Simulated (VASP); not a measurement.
A calculation with VASP 6.6.1 of KAuF3 (ASE script, structure from a POSCAR):

Contents of run.py:

```python
from ase.calculators.vasp import Vasp
from ase.dft.bandgap import bandgap
from ase.io import read

atoms = read('POSCAR')
calc = Vasp(
    directory='calc',
    xc='lda',
    pp='LDA',
    setups='minimal',
    prec='Accurate',
    encut=500,
    ediff=1e-06,
    ismear=0,
    sigma=0.02,
    lreal=False,
    lasph=True,
    nelm=100,
    algo='Normal',
    isif=2,
    lwave=False,
    lcharg=False,
    kpts=[6, 6, 6],
    gamma=True,
    nbands=28,
)
atoms.calc = calc

print('energy (eV):', atoms.get_potential_energy())
print('free energy (eV):', atoms.get_potential_energy(force_consistent=True))
print('forces (eV/A):')
print(atoms.get_forces())
print('stress (eV/A^3, Voigt):', atoms.get_stress())
print('Fermi level (eV):', calc.get_fermi_level())
gap, top, bottom = bandgap(calc)
print('band gap (eV):', gap, 'from (spin, k, band)', top, 'to', bottom)
```

Contents of POSCAR:

```
KAuF3
1.0
    4.4844000000      0.0000000000      0.0000000000
    0.0000000000      4.4844000000      0.0000000000
    0.0000000000      0.0000000000      4.4844000000
Au K F
1 1 3
Direct
    0.0000000000      0.0000000000      0.0000000000
    0.5000000000      0.5000000000      0.5000000000
    0.0000000000      0.5000000000      0.0000000000
    0.0000000000      0.0000000000      0.5000000000
    0.5000000000      0.0000000000      0.0000000000
```

Potentials or basis: VASP PAW LDA potentials, release 64 (Au, K_pv, F).

The run is started by

```console
$ python run.py
```

The cell comes from a database or a generator and needn't be the stable form of this composition.

Question: Write the same calculation in another form: native input, structure from a POSCAR.

Answer: As run:

INCAR

```
SYSTEM = KAuF3
ALGO = Fast ; EDIFF = 1E-6
ENCUT = 500 ; GGA = CA
ISIF = 2 ; ISMEAR = 0
LASPH = .TRUE. ; LCHARG = .FALSE.
LREAL = .FALSE. ; LWAVE = .FALSE.
NBANDS = 28 ; NELM = 80
PREC = Accurate ; SIGMA = 0.02
```

KPOINTS

```
k-points
0
G
  6 6 6
  0 0 0
```

File POSCAR:

```
KAuF3
1.0
    4.4844000000      0.0000000000      0.0000000000
    0.0000000000      4.4844000000      0.0000000000
    0.0000000000      0.0000000000      4.4844000000
Au K F
1 1 3
Direct
    0.0000000000      0.0000000000      0.0000000000
    0.5000000000      0.5000000000      0.5000000000
    0.0000000000      0.5000000000      0.0000000000
    0.0000000000      0.0000000000      0.5000000000
    0.5000000000      0.0000000000      0.0000000000
```

Potentials or basis: VASP PAW LDA potentials, release 64 (Au, K_pv, F).

Command:

```sh
$ cat potpaw_LDA.64/Au/POTCAR potpaw_LDA.64/K_pv/POTCAR potpaw_LDA.64/F/POTCAR > POTCAR
$ mpirun -np 1 vasp_std > vasp.out
```

Both were run:

|  | ASE script, structure from a POSCAR | native input, structure from a POSCAR |
| --- | --- | --- |
| Pressure | -6.8 GPa | -6.7 GPa |
| Band gap on the k mesh | none (metal or under the smearing width) | none (metal or under the smearing width) |

Keys that steer only the numerical path or the files written may differ.

Caveat: an odd number of electrons without spin polarisation forces a metal; a magnetic or distorted state may lie lower.

Of two timed runs behind this (LDA single point; inputs of 5 atoms), the shorter needed 44 s of wall time and the longer 49 s, on one MPI rank of AMD EPYC 7R13 (Zen 3). The hosts were shared with other jobs, which can slow a run.
